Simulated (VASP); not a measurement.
# GaNi (P4/mmm) in VASP: a series of runs, part 2 of 2

VASP 6.6.1. The steps go on from the part before.

### 4 Single point, PBEsol (strain -0.050 along x and y, +0.025 along z)

INCAR

```
ALGO = Fast
EDIFF = 1E-6
ENCUT = 520
GGA = PS
ISIF = 2
ISMEAR = 0
LASPH = True
LCHARG = True
LELF = True
LREAL = False
LVHAR = True
LWAVE = False
NBANDS = 18
NELM = 100
PREC = Accurate
SIGMA = 0.15
```

KPOINTS

```
k-points
0
Gamma
  16 16 16
```

POSCAR

```
GaNi
1.0
    2.7417000000      0.0000000000      0.0000000000
    0.0000000000      2.7417000000      0.0000000000
    0.0000000000      0.0000000000      2.9581500000
Ga Ni
1 1
Direct
    0.0000000000      0.0000000000      0.0000000000
    0.5000000000      0.5000000000      0.5000000000
```

Run with:

```bash
> cat potpaw_PBE.64/Ga_d/POTCAR potpaw_PBE.64/Ni/POTCAR > POTCAR
> mpirun -np 1 vasp_std > vasp.out
```

Run time: 1.7 min. Hardware: 1 thread of Intel Xeon Platinum 8375C at 2.90GHz (Ice Lake), shared host; peak memory 0.27 GiB.

Results (log left out):

```
Free energy : -10.2646 eV
Pressure    : 14.1 GPa
```

Stress tensor (GPa, compression positive):
```
14.86  0.00  0.00
 0.00 14.86  0.00
 0.00  0.00 12.44
```

Levels at points of the mesh, in eV from the Fermi level:
```
           k point  band 10  band 11  band 12  band 13  band 14  band 15
(0.00, 0.00, 0.00)    -1.62    -1.43     3.35     6.13     6.13     9.81
(0.50, 0.00, 0.00)    -2.34    -1.61    -0.48     9.74    11.08    11.21
(0.50, 0.50, 0.00)    -2.19    -2.19    -0.92     2.12     3.13    10.97
(0.00, 0.00, 0.50)    -2.36    -1.44    -1.10    11.16    11.16    12.28
(0.50, 0.00, 0.50)    -1.96    -1.89    -1.15     1.61     2.38    12.91
(0.50, 0.50, 0.50)    -0.90     1.07     3.59     3.59     3.62     4.07
```

Caveat: the cell differs from its parent crystal (strain -0.050 along x and y, +0.025 along z); the PAW data sets were made with another functional, which shifts forces and pressure a little.

### 5 Single point, PBEsol (strain +0.000 along x and y, -0.050 along z)

INCAR

```
SYSTEM = GaNi
ALGO = Fast
EDIFF = 1E-6
ENCUT = 520
GGA = PS
ISIF = 2
ISMEAR = 0
LASPH = .TRUE.
LCHARG = .FALSE.
LREAL = .FALSE.
LWAVE = .FALSE.
NBANDS = 18
NELM = 60
PREC = Accurate
SIGMA = 0.15
```

KPOINTS

```
k-points
0
G
  16 16 16
  0 0 0
```

POSCAR

```
GaNi
1.0
    2.8860000000      0.0000000000      0.0000000000
    0.0000000000      2.8860000000      0.0000000000
    0.0000000000      0.0000000000      2.7417000000
Ga Ni
1 1
Direct
    0.0000000000      0.0000000000      0.0000000000
    0.5000000000      0.5000000000      0.5000000000
```

Potentials or basis: VASP PAW PBE potentials, release 64 (Ga_d, Ni).

Run with:

```bash
> cat potpaw_PBE.64/Ga_d/POTCAR potpaw_PBE.64/Ni/POTCAR > POTCAR
> mpirun -np 1 vasp_std > vasp.out
```

OUTCAR:

```text
SYSTEM = GaNi
   EDIFF = 1E-6
   ENCUT = 520
   GGA = PS
   ISIF = 2
   ISMEAR = 0
   LASPH = .TRUE.
   LREAL = .FALSE.
   NELM = 60
   PREC = Accurate

 ion  position               nearest neighbor table
   1  0.000  0.000  0.000-   2 2.46   2 2.46   2 2.46   2 2.46   2 2.46   2 2.46   2 2.46   2 2.46

   2  0.500  0.500  0.500-   1 2.46   1 2.46   1 2.46   1 2.46   1 2.46   1 2.46   1 2.46   1 2.46

  LATTYP: Found a simple tetragonal cell.
 ALAT       =     2.8860000000
 C/A-ratio  =     0.9500000000

  Lattice vectors:

 A1 = (   2.8860000000,   0.0000000000,   0.0000000000)
 A2 = (   0.0000000000,   2.8860000000,   0.0000000000)
 A3 = (   0.0000000000,   0.0000000000,   2.7417000000)

Analysis of symmetry for initial positions (statically):
=====================================================================
 Subroutine PRICEL returns:
 Original cell was already a primitive cell.

 Routine SETGRP: Setting up the symmetry group for a
 simple tetragonal supercell.

 Subroutine GETGRP returns: Found 16 space group operations
 (whereof 16 operations were pure point group operations)
 out of a pool of 16 trial point group operations.

The static configuration has the point symmetry D_4h.
[... 162 lines left out ...]

 E-fermi :  10.0263     XC(G=0): -13.5452

 val. band max:       10.0230012834   @ k =   0.2500   0.2500   0.4375
 cond. band min:      10.0356799107   @ k =   0.3125   0.3125   0.0625
 fundamental gap:      0.0126786273
 Fermi energy:        10.0263316735

 k-point     1 :       0.0000    0.0000    0.0000
  band No.  band energies     occupation
      1      -5.3591      2.00000
      2      -5.2956      2.00000
      3      -4.9514      2.00000
      4      -4.9186      2.00000
      5      -4.9186      2.00000
      6      -2.6666      2.00000
[... 481 lines left out ...]
      5      -4.9155      2.00000
      6       1.6430      2.00000
[... 10 lines left out ...]
     17      24.1110      0.00000
     18      25.9831      0.00000

 [... further k-points ...]

------------------------ aborting loop because EDIFF is reached ----------------------------------------

  FORCE on cell =-STRESS in cart. coord.  units (eV):
  Direction    XX          YY          ZZ          XY          YZ          ZX
  --------------------------------------------------------------------------------------
  -------------------------------------------------------------------------------------
  Total        1.0131789      1.0131789      1.4306949      0.0000000      0.0000000      0.0000000
  in kB       71.0860058     71.0860058    100.3794975      0.0000000      0.0000000      0.0000000
  external PRESSURE =      80.8505030 kB  Pullay stress =       0.0000000 kB

 VOLUME and BASIS-vectors are now :
 -----------------------------------------------------------------------------
  energy-cutoff  :      520.00
  volume of cell :       22.84
      direct lattice vectors                 reciprocal lattice vectors
     2.886000000  0.000000000  0.000000000     0.346500347  0.000000000  0.000000000
     0.000000000  2.886000000  0.000000000     0.000000000  0.346500347  0.000000000
     0.000000000  0.000000000  2.741700000     0.000000000  0.000000000  0.364737207

 POSITION                                       TOTAL-FORCE (eV/Angst)
 -----------------------------------------------------------------------------------
      0.00000      0.00000      0.00000         0.000000      0.000000      0.000000
      1.44300      1.44300      1.37085         0.000000      0.000000      0.000000
 -----------------------------------------------------------------------------------
    total drift:                                0.000000      0.000000     -0.000000

  FREE ENERGIE OF THE ION-ELECTRON SYSTEM (eV)
  ---------------------------------------------------
  free  energy   TOTEN  =       -10.3075616569 eV

  energy  without entropy=      -10.2988799491  energy(sigma->0) =      -10.30322080
```

stdout:

```text
POSCAR found type information on POSCAR GaNi
 POSCAR found :  2 types and       2 ions
 scaLAPACK will be used
 -----------------------------------------------------------------------------
|                                                                             |
|                                                                             |
|     You enforced a specific xc type in the INCAR file but a different       |
|     I HOPE YOU KNOW WHAT YOU ARE DOING!                                     |
|                                                                             |
 -----------------------------------------------------------------------------

 LDA part: xc-table for (Slater+PW92), standard interpolation
 POSCAR, INCAR and KPOINTS ok, starting setup
 FFT: planning ... GRIDC
 FFT: planning ... GRID_SOFT
 FFT: planning ... GRID
 WAVECAR not read
 entering main loop
WARNING in EDDRMM: call to ZHEGV failed, returncode =   8  4     17
```

Wall time 76 s (1 thread of Intel Xeon Platinum 8375C at 2.90GHz (Ice Lake), shared host); peak memory 0.28 GiB.

What came out:

* Free energy: -10.3076 eV
* Pressure: 8.1 GPa

Caveat: the cell differs from its parent crystal (strain +0.000 along x and y, -0.050 along z); the PAW data sets were made with another functional, which shifts forces and pressure a little. Spin polarisation is off, so any magnetic state and its effect on volume and gap are missing.

### 6 Single point, PBEsol (strain -0.025 along x and y, +0.000 along z)

INCAR

```
SYSTEM = GaNi
PREC = Accurate
ENCUT = 520
EDIFF = 1E-6
ISMEAR = 0
SIGMA = 0.15
LREAL = .FALSE.
LASPH = .TRUE.
NELM = 100
ALGO = Fast
ISIF = 2
LWAVE = .FALSE.
LCHARG = .TRUE.
GGA = PS
LELF = .TRUE.
LVHAR = .TRUE.
NBANDS = 18
```

KPOINTS

```
regular mesh
0
G
  16 16 16
  0 0 0
```

POSCAR

```
GaNi
1.0
    2.8138500000      0.0000000000      0.0000000000
    0.0000000000      2.8138500000      0.0000000000
    0.0000000000      0.0000000000      2.8860000000
Ga Ni
1 1
Direct
    0.0000000000      0.0000000000      0.0000000000
    0.5000000000      0.5000000000      0.5000000000
```

Potentials or basis: VASP PAW PBE potentials, release 64 (Ga_d, Ni).

Run with:

```bash
> cat potpaw_PBE.64/Ga_d/POTCAR potpaw_PBE.64/Ni/POTCAR > POTCAR
> mpirun -np 1 vasp_std > vasp.out
```

OUTCAR:

```text
SYSTEM = GaNi
   PREC = Accurate
   ENCUT = 520
   EDIFF = 1E-6
   ISMEAR = 0
   LREAL = .FALSE.
   LASPH = .TRUE.
   NELM = 100
   ISIF = 2
   GGA = PS

 ion  position               nearest neighbor table
   1  0.000  0.000  0.000-   2 2.46   2 2.46   2 2.46   2 2.46   2 2.46   2 2.46   2 2.46   2 2.46

   2  0.500  0.500  0.500-   1 2.46   1 2.46   1 2.46   1 2.46   1 2.46   1 2.46   1 2.46   1 2.46

  LATTYP: Found a simple tetragonal cell.
 ALAT       =     2.8138500000
 C/A-ratio  =     1.0256410256

  Lattice vectors:

[... 694 lines left out ...]

  FORCE on cell =-STRESS in cart. coord.  units (eV):
  Direction    XX          YY          ZZ          XY          YZ          ZX
  --------------------------------------------------------------------------------------
  -------------------------------------------------------------------------------------
  Total        1.1498702      1.1498702      1.0098872      0.0000000     -0.0000000      0.0000000
  in kB       80.6234119     80.6234119     70.8084749      0.0000000     -0.0000000      0.0000000
  external PRESSURE =      77.3517662 kB  Pullay stress =       0.0000000 kB

 VOLUME and BASIS-vectors are now :
 -----------------------------------------------------------------------------
  energy-cutoff  :      520.00
  volume of cell :       22.85
      direct lattice vectors                 reciprocal lattice vectors
     2.813850000  0.000000000  0.000000000     0.355384971  0.000000000  0.000000000
     0.000000000  2.813850000  0.000000000     0.000000000  0.355384971  0.000000000
     0.000000000  0.000000000  2.886000000     0.000000000  0.000000000  0.346500347

 POSITION                                       TOTAL-FORCE (eV/Angst)
 -----------------------------------------------------------------------------------
      0.00000      0.00000      0.00000         0.000000      0.000000      0.000000
      1.40692      1.40692      1.44300         0.000000      0.000000      0.000000
 -----------------------------------------------------------------------------------
    total drift:                                0.000000      0.000000     -0.000000

  FREE ENERGIE OF THE ION-ELECTRON SYSTEM (eV)
  ---------------------------------------------------
  free  energy   TOTEN  =       -10.3133053253 eV

  energy  without entropy=      -10.3050251720  energy(sigma->0) =      -10.30916525
```

OSZICAR:

```text
N       E                     dE             d eps       ncg     rms          rms(c)
DAV:   1     0.944417198531E+02    0.94442E+02   -0.11363E+04 16648   0.233E+03
DAV:   2    -0.611979448666E+01   -0.10056E+03   -0.96909E+02 14724   0.312E+02
DAV:   3    -0.113395692919E+02   -0.52198E+01   -0.51634E+01 15992   0.738E+01
DAV:   4    -0.114034793408E+02   -0.63910E-01   -0.63879E-01 17296   0.810E+00
DAV:   5    -0.114050590579E+02   -0.15797E-02   -0.15796E-02 17286   0.116E+00    0.104E+01
RMM:   6    -0.120506554283E+02   -0.64560E+00   -0.90684E+00 18575   0.308E+01    0.116E+01
RMM:   7    -0.103396615015E+02    0.17110E+01   -0.24374E+00 18785   0.167E+01    0.178E+00
RMM:   8    -0.103162865587E+02    0.23375E-01   -0.13645E-01 19613   0.391E+00    0.577E-01
RMM:   9    -0.103127860399E+02    0.35005E-02   -0.27978E-02 21315   0.148E+00    0.185E-01
RMM:  10    -0.103131900931E+02   -0.40405E-03   -0.45076E-03 21599   0.613E-01    0.117E-01
RMM:  11    -0.103133422920E+02   -0.15220E-03   -0.14351E-03 21845   0.337E-01    0.960E-02
RMM:  12    -0.103132944489E+02    0.47843E-04   -0.34879E-04 21679   0.175E-01    0.172E-02
RMM:  13    -0.103133044465E+02   -0.99975E-05   -0.11066E-04 21856   0.654E-02    0.134E-02
RMM:  14    -0.103133048558E+02   -0.40931E-06   -0.15778E-05 20004   0.309E-02    0.106E-02
RMM:  15    -0.103133053253E+02   -0.46948E-06   -0.53609E-06 16455   0.178E-02
   1 F= -.10313305E+02 E0= -.10309165E+02  d E =-.828015E-02
```

Wall time 87 s (1 thread of Intel Xeon Platinum 8375C at 2.90GHz (Ice Lake), shared host); peak memory 0.28 GiB.

What came out:

```
Free energy : -10.3133 eV
Pressure    : 7.7 GPa
```

Stress tensor (GPa, compression positive):
```
8.06 0.00 0.00
0.00 8.06 0.00
0.00 0.00 7.08
```

Caveat: the cell differs from its parent crystal (strain -0.025 along x and y, +0.000 along z); the PAW data sets were made with another functional, which shifts forces and pressure a little. Spin polarisation is off, so any magnetic state and its effect on volume and gap are missing.

### 7 The runs side by side

| cell | gap on the mesh (eV) | pressure (GPa) |
| --- | --- | --- |
| a = 2.742, b = 2.742, c = 2.886 Å, 2 atoms | none | 20.2 |
| a = 2.814, b = 2.814, c = 2.742 Å, 2 atoms | none | 20.1 |
| a = 2.742, b = 2.742, c = 2.958 Å, 2 atoms | none | 14.1 |
| a = 2.886, b = 2.886, c = 2.742 Å, 2 atoms | none | 8.1 |
| a = 2.814, b = 2.814, c = 2.886 Å, 2 atoms | none | 7.7 |

Alike in all rows: task single point; level PBEsol; potentials or basis VASP PAW PBE potentials, release 64 (Ga_d, Ni); no spin polarisation; k mesh 16 × 16 × 16; cutoff (eV) 520; smearing gaussian 0.15 eV.

Caveats: the PAW data sets were made with another functional, which shifts forces and pressure a little.

Absolute energies hang on the potentials; compare differences alone.
